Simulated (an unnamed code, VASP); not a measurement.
# Cross-check of ZnS (Wurtzite-2H) between VASP and the unnamed code, part 2 of 2

Wanted: the spread between two codes on one cell, functional and k mesh. The cell is taken from a series of runs on this material, whose earlier steps may have relaxed, scaled, displaced or heated it; both programs get it as it stands.

VASP 6.6.1 and the unnamed code, in part a development build.

So far: Set-up; the unnamed code: single point, HSE06.

## (3) VASP: single point, HSE06

Level of this step: HSE06; plane waves and PAW (Zn, S) (VASP).

The same cell, functional and mesh now go to VASP, with its own data sets.

Lines of VASP's logs that name or quote its potential files are left out.

The run reads the wave functions of an earlier VASP run, which isn't shown here.

Input file INCAR:

```
SYSTEM = ZnS
PREC = Accurate
ENCUT = 400
EDIFF = 1E-06
NELM = 100
ISMEAR = 0
SIGMA = 0.01
LREAL = .FALSE.
ALGO = Normal
LHFCALC = .TRUE.
AEXX = 0.25
GGA = PE
HFSCREEN = 0.208
LASPH = .TRUE.
NBANDS = 24
PRECFOCK = Fast
LORBIT = 11
LWAVE = .FALSE.
LCHARG = .FALSE.
KPAR = 4
NCORE = 2
ISIF = 2
```

Input file POSCAR:

```
ZnS
1.0
    3.8110000000      0.0000000000      0.0000000000
   -1.9055000000      3.3004228138      0.0000000000
    0.0000000000      0.0000000000      6.2340000000
Zn S
2 2
Direct
    0.6666666667      0.3333333333      0.5050426937
    0.3333333333      0.6666666667      0.0050426937
    0.6666666667      0.3333333333      0.8799573063
    0.3333333333      0.6666666667      0.3799573063
```

Input file KPOINTS:

```
Automatic mesh
0
Gamma
4 4 3
0 0 0
```

The projector-augmented-wave data sets are Zn and S (PBE family, release 64).

On the command line:

```bash
> mpirun -np 8 vasp_std
```

Numbers of over 12 decimals in the logs are rounded to 6 here.

Output:

```text
[banner, memory and clock lines left out]
running    8 mpi-ranks, on    1 nodes
 distrk:  each k-point on    2 cores,    4 groups
 distr:  one band on    2 cores,    1 groups

 POSCAR found type information on POSCAR ZnS
 POSCAR found :  2 types and       4 ions
 LDA part: xc-table for (Slater+PW92), standard interpolation
 found WAVECAR, reading the header
 POSCAR, INCAR and KPOINTS ok, starting setup
 FFT: planning ... GRIDC
 FFT: planning ... GRID_SOFT
 FFT: planning ... GRID
 reading WAVECAR
 the WAVECAR file was read successfully
 initial charge from wavefunction
 entering main loop
       N       E                     dE             d eps       ncg     rms          rms(c)
DAV:   1    -0.167143103169E+02   -0.16714E+02   -0.13148E+00   448   0.338E+01    0.243E+00
DAV:   2    -0.166863459518E+02    0.27964E-01   -0.53531E-01   456   0.121E+01    0.115E+00
DAV:   3    -0.166897382576E+02   -0.33923E-02   -0.57703E-02   496   0.333E+00    0.781E-01
DAV:   4    -0.166903741598E+02   -0.63590E-03   -0.67324E-03   464   0.762E-01    0.427E-01
DAV:   5    -0.166902783217E+02    0.95838E-04   -0.24548E-04   560   0.156E-01    0.243E-01
DAV:   6    -0.166902460109E+02    0.32311E-04   -0.72978E-05   464   0.662E-02    0.134E-01
DAV:   7    -0.166902309961E+02    0.15015E-04   -0.57730E-06   456   0.189E-02    0.713E-02
DAV:   8    -0.166902243281E+02    0.66680E-05   -0.18596E-06   400   0.106E-02    0.369E-02
DAV:   9    -0.166902213920E+02    0.29361E-05   -0.74503E-07   296   0.689E-03    0.199E-02
DAV:  10    -0.166902199404E+02    0.14516E-05   -0.29578E-07   232   0.449E-03    0.107E-02
DAV:  11    -0.166902191789E+02    0.76152E-06   -0.10344E-07   232   0.268E-03
   1 F= -.16690219E+02 E0= -.16690219E+02  d E =-.167134E-53
```

OUTCAR, selected parts (step 3):

```text
ion  position               nearest neighbor table
   1  0.667  0.333  0.505-   4 2.33   4 2.33   4 2.33   3 2.34
   2  0.333  0.667  0.005-   3 2.33   3 2.33   3 2.33   4 2.34
   3  0.667  0.333  0.880-   2 2.33   2 2.33   2 2.33   1 2.34
   4  0.333  0.667  0.380-   1 2.33   1 2.33   1 2.33   2 2.34

  LATTYP: Found a hexagonal cell.
 ALAT       =     3.8110000000
 C/A-ratio  =     1.6357911309

 Subroutine GETGRP returns: Found 12 space group operations
 (whereof  6 operations were pure point group operations)

The static configuration has the point symmetry C_3v.
 The point group associated with its full space group is C_6v.

 Found      8 irreducible k-points:

   k-points           NKPTS =      8   k-points in BZ     NKDIM =     48   number of bands    NBANDS=     24

   dimension x,y,z NGX =    28 NGY =   28 NGZ =   42
   dimension x,y,z NGXF=    56 NGYF=   56 NGZF=   84

   ENCUT  =  400.0 eV  29.40 Ry    5.42 a.u.   6.21  6.21 10.17*2*pi/ulx,y,z

   NELECT =      36.0000    total number of electrons

 k-points in reciprocal lattice and weights: Automatic mesh
   0.00000000  0.00000000  0.00000000       0.021
   0.25000000  0.00000000  0.00000000       0.125
   0.50000000  0.00000000  0.00000000       0.062
   0.25000000  0.25000000  0.00000000       0.125
   0.00000000  0.00000000  0.33333333       0.042
   0.25000000  0.00000000  0.33333333       0.250
   0.50000000  0.00000000  0.33333333       0.125
   0.25000000  0.25000000  0.33333333       0.250

  exchange ACFDT corr.  =         0.00000000  see jH, gK, PRB 81, 115126

 average (electrostatic) potential at core
       1 -28.6538       2 -28.6538       3 -84.8914       4 -84.8914

 E-fermi :   1.5709

 k-point     1 :       0.0000    0.0000    0.0000
  band No.  band energies     occupation
    ...
     14       0.4995      2.00000
     15       0.4995      2.00000
     16       1.4040      2.00000
     17       1.4634      2.00000
     18       1.4634      2.00000
     19       4.9092      0.00000
     20       5.7771      0.00000
     21       9.0373      0.00000
     22       9.0373      0.00000
     23       9.3569      0.00000
    ...

 k-point     2 :       0.2500    0.0000    0.0000
  band No.  band energies     occupation
    ...
     14      -1.7386      2.00000
     15      -0.8885      2.00000
     16      -0.2846      2.00000
     17       0.8051      2.00000
     18       0.9837      2.00000
     19       6.6473      0.00000
     20       6.7794      0.00000
     21       8.6233      0.00000
     22       9.3059      0.00000
     23       9.7836      0.00000
    ...

 k-point     3 :       0.5000    0.0000    0.0000
  band No.  band energies     occupation
    ...
     14      -2.9548      2.00000
     15      -2.0213      2.00000
     16      -0.9224      2.00000
     17      -0.3182      2.00000
     18       0.5218      2.00000
     19       6.2284      0.00000
     20       7.0126      0.00000
     21       7.6575      0.00000
     22       9.6295      0.00000
     23      10.3670      0.00000
    ...

  Total        0.6969215      0.6969215      0.6238302      0.0000000      0.0000000      0.0000000
  in kB       14.2402993     14.2402993     12.7468141      0.0000000      0.0000000      0.0000000
  external PRESSURE =      13.7424709 kB  Pullay stress =       0.0000000 kB

  energy-cutoff  :      400.00
  volume of cell :       78.41
      direct lattice vectors                 reciprocal lattice vectors
     3.811000000  0.000000000  0.000000000     0.262398321  0.151495741  0.000000000
    -1.905500000  3.300422814  0.000000000     0.000000000  0.302991482  0.000000000
     0.000000000  0.000000000  6.234000000     0.000000000  0.000000000  0.160410651

 POSITION                                       TOTAL-FORCE (eV/Angst)
 -----------------------------------------------------------------------------------
      1.90550      1.10014      3.14844         0.000000     -0.000000      0.008035
     -0.00000      2.20028      0.03144        -0.000000     -0.000000      0.008035
      1.90550      1.10014      5.48565         0.000000     -0.000000     -0.008035
     -0.00000      2.20028      2.36865        -0.000000      0.000000     -0.008035
 -----------------------------------------------------------------------------------
    total drift:                               -0.000000      0.000000     -0.002809

  FREE ENERGIE OF THE ION-ELECTRON SYSTEM (eV)
  ---------------------------------------------------
  free  energy   TOTEN  =       -16.6902191789 eV

  energy  without entropy=      -16.6902191789  energy(sigma->0) =      -16.69021918

 total charge
# of ion       s       p       d       tot
------------------------------------------
    1        0.486   0.475   9.838  10.799
    2        0.486   0.475   9.838  10.799
    3        1.305   2.477   0.000   3.782
    4        1.305   2.477   0.000   3.782
--------------------------------------------------
tot          3.580   5.906  19.677  29.163

[... 3 further parts left out ...]
```

The gap is read on the k-mesh alone, so it is an upper bound where the band edges lie off the mesh. The k-mesh is coarse for exact exchange; levels may shift by about 0.1 eV on a finer one.

## (4) Side by side

Known differences besides the potentials themselves: exact exchange at q = 0 is treated differently, which shows on coarse meshes; VASP keeps PBE cores, the unnamed code makes them for the functional; fixed occupations in the unnamed code, narrow Gaussian smearing in VASP; the cutoff is 420 eV in the unnamed code and 400 eV in VASP; VASP takes a coarser grid for exact exchange (PRECFOCK = Fast). Total energies have different zeros and are not compared.

Both answers:

```csv
quantity,unnamed code,VASP,difference
gap on the k mesh (eV),3.456,3.446,+0.010
```

A gap on the mesh is an upper bound, since the band edges may lie between its points.

## (5) What came out

| Quantity | Value |
| --- | --- |
| difference in gap on the k mesh (single point, HSE06) | 0.0097 eV |

**Reading.** The difference in gap on the k mesh is 0.0097 eV (single point, HSE06), within the 0.08 eV picked in this series as the mark of a large difference. Such differences can come from data sets, numerical settings and the points named under the comparisons, not from the functional's error against experiment.

[Lines on the potential files, build, host, timing and source positions are cut from VASP's logs without a mark.]

[Logs are printed without paths, hosts, clocks, repeated set-up lines and the standing remarks that a program may print on its own settings, such as how far it seeks lower states.]

[Hosts, paths, dates, database ids (printed as entryN), source tags and the programs' standing remarks are cut or masked in the printed files.]

[VASP runs that did not converge can be left out without a line of their own.]
